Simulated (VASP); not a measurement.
# MgGaBO4 (Pnma) in VASP: electric field gradients with r2SCAN

Aim: the electric field gradients of MgGaBO4 with r2SCAN.

Everything below comes from runs of VASP 6.6.1. Logs are shortened: lines on timing, memory, paths and dates and some standing lists are left out, and cuts for length are marked.

## Step 1: The cell of the first run

Symmetry: Pnma, No. 62, orthorhombic system. Conventional cell: a = 9.316 Å, b = 3.114 Å, c = 9.400 Å, α = 90.00°, β = 90.00°, γ = 90.00°. Mg (site symmetry m) has 6 O at 2.01 to 2.19 Å within 2.7 Å. Ga (site symmetry m) has 6 O at 1.98 to 2.15 Å within 2.6 Å. B (site symmetry m) has 3 O at 1.34 to 1.42 Å within 1.8 Å. O (site symmetry m) has 3 Ga at 1.98 to 2.00 Å and 1 Mg at 2.07 Å and 3 O at 2.66 to 2.70 Å within 2.7 Å. O (site symmetry m) has 1 B at 1.34 Å within 1.8 Å. Within 1.9 Å of O (site symmetry m) lie 1 B at 1.42 Å. Within 1.9 Å of O (site symmetry m) lie 1 B at 1.41 Å.

## Step 2: Electric field gradients, r2SCAN

Input file POSCAR:

```
MgGaBO4
1.0
    9.3155850000      0.0000000000      0.0000000000
    0.0000000000      3.1136410000      0.0000000000
    0.0000000000      0.0000000000      9.4002990000
Mg Ga B O
4 4 4 16
Direct
    0.6039260000      0.2500000000      0.8126520000
    0.3960740000      0.7500000000      0.1873480000
    0.8960740000      0.7500000000      0.3126520000
    0.1039260000      0.2500000000      0.6873480000
    0.6154170000      0.2500000000      0.4297980000
    0.3845830000      0.7500000000      0.5702020000
    0.8845830000      0.7500000000      0.9297980000
    0.1154170000      0.2500000000      0.0702020000
    0.6637100000      0.2500000000      0.1270560000
    0.3362900000      0.7500000000      0.8729440000
    0.8362900000      0.7500000000      0.6270560000
    0.1637100000      0.2500000000      0.3729440000
    0.0080180000      0.2500000000      0.8855910000
    0.9919820000      0.7500000000      0.1144090000
    0.4919820000      0.7500000000      0.3855910000
    0.5080180000      0.2500000000      0.6144090000
    0.5200120000      0.2500000000      0.1292360000
    0.4799880000      0.7500000000      0.8707640000
    0.9799880000      0.7500000000      0.6292360000
    0.0200120000      0.2500000000      0.3707640000
    0.7408400000      0.2500000000      0.9968810000
    0.2591600000      0.7500000000      0.0031190000
    0.7591600000      0.7500000000      0.4968810000
    0.2408400000      0.2500000000      0.5031190000
    0.7415920000      0.2500000000      0.2560010000
    0.2584080000      0.7500000000      0.7439990000
    0.7584080000      0.7500000000      0.7560010000
    0.2415920000      0.2500000000      0.2439990000
```

Input file INCAR.step1:

```
ALGO = Normal
EDIFF = 1E-4
ENCUT = 520
GGA = PE
ISMEAR = -1
LASPH = T
LCHARG = F
LREAL = Auto
LWAVE = T
NBANDS = 104
NELM = 100
PREC = Accurate
SIGMA = 0.02
```

Input file INCAR.step2:

```
ALGO = Normal
EDIFF = 1E-8
ENCUT = 520
ISIF = 2
ISMEAR = -1
ISTART = 1
LASPH = T
LCHARG = F
LEFG = T
LMIXTAU = T
LREAL = Auto
LWAVE = F
METAGGA = R2SCAN
NBANDS = 104
NELM = 100
PREC = Accurate
SIGMA = 0.02
```

Input file KPOINTS:

```
k-points
0
Gamma
  3 7 3
```

Potentials or basis: VASP PAW PBE potentials, release 64 (Mg, Ga_d, B, O).

On the command line:

```
$ cat potpaw_PBE.64/Mg/POTCAR potpaw_PBE.64/Ga_d/POTCAR potpaw_PBE.64/B/POTCAR potpaw_PBE.64/O/POTCAR > POTCAR
$ cp INCAR.step1 INCAR
$ mpirun -np 1 vasp_std > vasp.out
$ cp INCAR.step2 INCAR
$ mpirun -np 1 vasp_std > vasp.out
```

OUTCAR:

```text
EDIFF = 1E-8
   ENCUT = 520
   ISIF = 2
   ISMEAR = -1
   ISTART = 1
   LASPH = T
   LREAL = Auto
   METAGGA = R2SCAN
   NELM = 100
   PREC = Accurate

 ion  position               nearest neighbor table
   1  0.604  0.250  0.813-  18 2.01  18 2.01  16 2.07  21 2.15  27 2.19  27 2.19   7 3.24   7 3.24

   2  0.396  0.750  0.187-  17 2.01  17 2.01  15 2.07  22 2.15  28 2.19  28 2.19   8 3.24   8 3.24

   3  0.896  0.750  0.313-  20 2.01  20 2.01  14 2.07  23 2.15  25 2.19  25 2.19   5 3.24   5 3.24
[... 17 lines left out ...]
  15  0.492  0.750  0.386-   5 1.98   5 1.98   6 2.00   2 2.07
  16  0.508  0.250  0.614-   6 1.98   6 1.98   5 2.00   1 2.07
  17  0.520  0.250  0.129-   9 1.34   2 2.01   2 2.01
  18  0.480  0.750  0.871-  10 1.34   1 2.01   1 2.01
  19  0.980  0.750  0.629-  11 1.34   4 2.01   4 2.01
  20  0.020  0.250  0.371-  12 1.34   3 2.01   3 2.01
  21  0.741  0.250  0.997-   9 1.42   7 2.15   7 2.15   1 2.15
  22  0.259  0.750  0.003-  10 1.42   8 2.15   8 2.15   2 2.15
  23  0.759  0.750  0.497-  11 1.42   5 2.15   5 2.15   3 2.15
  24  0.241  0.250  0.503-  12 1.42   6 2.15   6 2.15   4 2.15
  25  0.742  0.250  0.256-   9 1.41   5 2.01   3 2.19   3 2.19
  26  0.258  0.750  0.744-  10 1.41   6 2.01   4 2.19   4 2.19
  27  0.758  0.750  0.756-  11 1.41   7 2.01   1 2.19   1 2.19
  28  0.242  0.250  0.244-  12 1.41   8 2.01   2 2.19   2 2.19

  LATTYP: Found a simple orthorhombic cell.
 ALAT       =     3.1136410000
 B/A-ratio  =     2.9918622603
 C/A-ratio  =     3.0190696358

  Lattice vectors:

 A1 = (   0.0000000000,  -3.1136410000,   0.0000000000)
 A2 = (   9.3155850000,   0.0000000000,   0.0000000000)
 A3 = (   0.0000000000,   0.0000000000,   9.4002990000)

Analysis of symmetry for initial positions (statically):
=====================================================================
 Subroutine PRICEL returns:
 Original cell was already a primitive cell.

 Routine SETGRP: Setting up the symmetry group for a
 simple orthorhombic supercell.

 Subroutine GETGRP returns: Found  8 space group operations
 (whereof  2 operations were pure point group operations)
 out of a pool of  8 trial point group operations.

The static configuration has the point symmetry S_2 .
 The point group associated with its full space group is D_2h.

Analysis of symmetry for dynamics (positions and initial velocities):
[... 1796 lines left out ...]

  FORCE on cell =-STRESS in cart. coord.  units (eV):
  Direction    XX          YY          ZZ          XY          YZ          ZX
  --------------------------------------------------------------------------------------
  -------------------------------------------------------------------------------------
  Total      -11.5929574    -10.4994496    -10.4062362      0.0000000      0.0000000      0.0000000
  in kB      -68.1215440    -61.6959673    -61.1482347      0.0000000      0.0000000      0.0000000
  external PRESSURE =     -63.6552487 kB  Pullay stress =       0.0000000 kB

 VOLUME and BASIS-vectors are now :
 -----------------------------------------------------------------------------
  energy-cutoff  :      520.00
  volume of cell :      272.66
      direct lattice vectors                 reciprocal lattice vectors
     9.315585000  0.000000000  0.000000000     0.107346989  0.000000000  0.000000000
     0.000000000  3.113641000  0.000000000     0.000000000  0.321167405  0.000000000
     0.000000000  0.000000000  9.400299000     0.000000000  0.000000000  0.106379595

 POSITION                                       TOTAL-FORCE (eV/Angst)
 -----------------------------------------------------------------------------------
      5.62592      0.77841      7.63917        -0.052094     -0.000000      0.061552
      3.68966      2.33523      1.76113         0.052094      0.000000     -0.061552
      8.34745      2.33523      2.93902         0.052094      0.000000      0.061552
      0.96813      0.77841      6.46128        -0.052094      0.000000     -0.061552
      5.73297      0.77841      4.04023        -0.009582     -0.000000      0.090329
      3.58262      2.33523      5.36007         0.009582      0.000000     -0.090329
[... 20 lines left out ...]
      7.06501      2.33523      7.10664         0.120248     -0.000000      0.076880
      2.25057      0.77841      2.29366        -0.120248     -0.000000     -0.076880
 -----------------------------------------------------------------------------------
    total drift:                               -0.000000     -0.000000      0.000000

  FREE ENERGIE OF THE ION-ELECTRON SYSTEM (eV)
  ---------------------------------------------------
  free  energy   TOTEN  =      -259.7667556173 eV

  energy  without entropy=     -259.7667556173  energy(sigma->0) =     -259.76675562

 Electric field gradients (V/A^2)
---------------------------------------------------------------------
 ion       V_xx      V_yy      V_zz      V_xy      V_xz      V_yz
---------------------------------------------------------------------
   1       0.712    -3.798     3.086    -0.000    -3.677     0.000
   2       0.712    -3.798     3.086    -0.000    -3.677     0.000
   3       0.712    -3.798     3.086    -0.000     3.677     0.000
   4       0.712    -3.798     3.086     0.000     3.677     0.000
   5      12.638   -15.551     2.913    -0.000    37.873    -0.000
   6      12.638   -15.551     2.913    -0.000    37.873     0.000
[... 20 lines left out ...]
  27     -28.263   -25.396    53.659     0.000   -13.204    -0.000
  28     -28.263   -25.396    53.659    -0.000   -13.204    -0.000
---------------------------------------------------------------------

 Electric field gradients after diagonalization (V/A^2)
 (convention: |V_zz| > |V_xx| > |V_yy|)
----------------------------------------------------------------------
 ion       V_xx      V_yy      V_zz     asymmetry (V_yy - V_xx)/ V_zz
----------------------------------------------------------------------
   1      -3.798    -1.965     5.763       0.318
   2      -3.798    -1.965     5.763       0.318
   3      -3.798    -1.965     5.763       0.318
   4      -3.798    -1.965     5.763       0.318
   5     -30.409   -15.551    45.959       0.323
   6     -30.409   -15.551    45.959       0.323
[... 20 lines left out ...]
  27     -30.339   -25.396    55.735       0.089
  28     -30.339   -25.396    55.735       0.089
----------------------------------------------------------------------

           NMR quadrupolar parameters

 Cq : quadrupolar parameter    Cq=e*Q*V_zz/h
 eta: asymmetry parameters     (V_yy - V_xx)/ V_zz
 Q  : nuclear electric quadrupole moment in mb (millibarn)
----------------------------------------------------------------------
 ion       Cq(MHz)       eta       Q (mb)
----------------------------------------------------------------------
   1       0.014       0.318       1.000
   2       0.014       0.318       1.000
   3       0.014       0.318       1.000
   4       0.014       0.318       1.000
   5       0.111       0.323       1.000
   6       0.111       0.323       1.000
[... 20 lines left out ...]
  27       0.135       0.089       1.000
  28       0.135       0.089       1.000
----------------------------------------------------------------------
```

Wall time 26 min (1 thread of AMD EPYC 9R45 (Zen 5), shared host); peak memory 0.52 GiB.

What came out:

```yaml
Free_energy: -259.7668 eV
Pressure: -6.4 GPa
Largest_force: 0.172 eV/Å
Band_gap_on_the_k_mesh: 3.72 eV (least direct gap 3.74 eV)
Largest_electric_field_gradient_by_atom: Mg +5.8; Ga +46.0; B +36.2; O -41.1, -83.6, -77.0, +55.7 (each value once) V/Å²
```

Forces in eV/Å, atoms in the order of the input:
```
Mg  -0.052  0.000  0.062
Mg   0.052  0.000 -0.062
Mg   0.052  0.000  0.062
Mg  -0.052  0.000 -0.062
Ga  -0.010  0.000  0.090
Ga   0.010  0.000 -0.090
Ga   0.010  0.000  0.090
Ga  -0.010  0.000 -0.090
B    0.038  0.000 -0.014
B   -0.038  0.000  0.014
B   -0.038  0.000 -0.014
B    0.038  0.000  0.014
O   -0.055  0.000  0.122
O    0.055  0.000 -0.122
O    0.055  0.000  0.122
O   -0.055  0.000 -0.122
O    0.093  0.000  0.144
O   -0.093  0.000 -0.144
O   -0.093  0.000  0.144
O    0.093  0.000 -0.144
O    0.078  0.000  0.146
O   -0.078  0.000 -0.146
O   -0.078  0.000  0.146
O    0.078  0.000 -0.146
O   -0.120  0.000  0.077
O    0.120  0.000 -0.077
O    0.120  0.000  0.077
O   -0.120  0.000 -0.077
```

Stress tensor (GPa, compression positive):
```
-6.81  0.00  0.00
 0.00 -6.17  0.00
 0.00  0.00 -6.11
```

Electric field gradients, principal values (V/Å²):
```
atom    least   middle  greatest (by size)
1 Mg   -1.965   -3.798               5.763
2 Mg   -1.965   -3.798               5.763
3 Mg   -1.965   -3.798               5.763
4 Mg   -1.965   -3.798               5.763
5 Ga  -15.551  -30.409              45.959
6 Ga  -15.551  -30.409              45.959
7 Ga  -15.551  -30.409              45.959
8 Ga  -15.551  -30.409              45.959
 9 B  -11.963  -24.194              36.157
10 B  -11.963  -24.194              36.157
11 B  -11.963  -24.194              36.157
12 B  -11.963  -24.194              36.157
13 O   18.407   22.664             -41.071
14 O   18.407   22.664             -41.071
15 O   18.407   22.664             -41.071
16 O   18.407   22.664             -41.071
17 O   25.646   57.988             -83.634
18 O   25.646   57.988             -83.634
19 O   25.646   57.988             -83.634
20 O   25.646   57.988             -83.634
21 O   23.209   53.839             -77.048
22 O   23.209   53.839             -77.048
23 O   23.209   53.839             -77.048
24 O   23.209   53.839             -77.048
25 O  -25.396  -30.339              55.735
26 O  -25.396  -30.339              55.735
27 O  -25.396  -30.339              55.735
28 O  -25.396  -30.339              55.735
```

Caveat: the cell stands under tension; without QUAD_EFG the Cq values of the log hold for a quadrupole moment of 1 mb, not for the nuclei; the PAW data sets were made with another functional, which shifts forces and pressure a little.
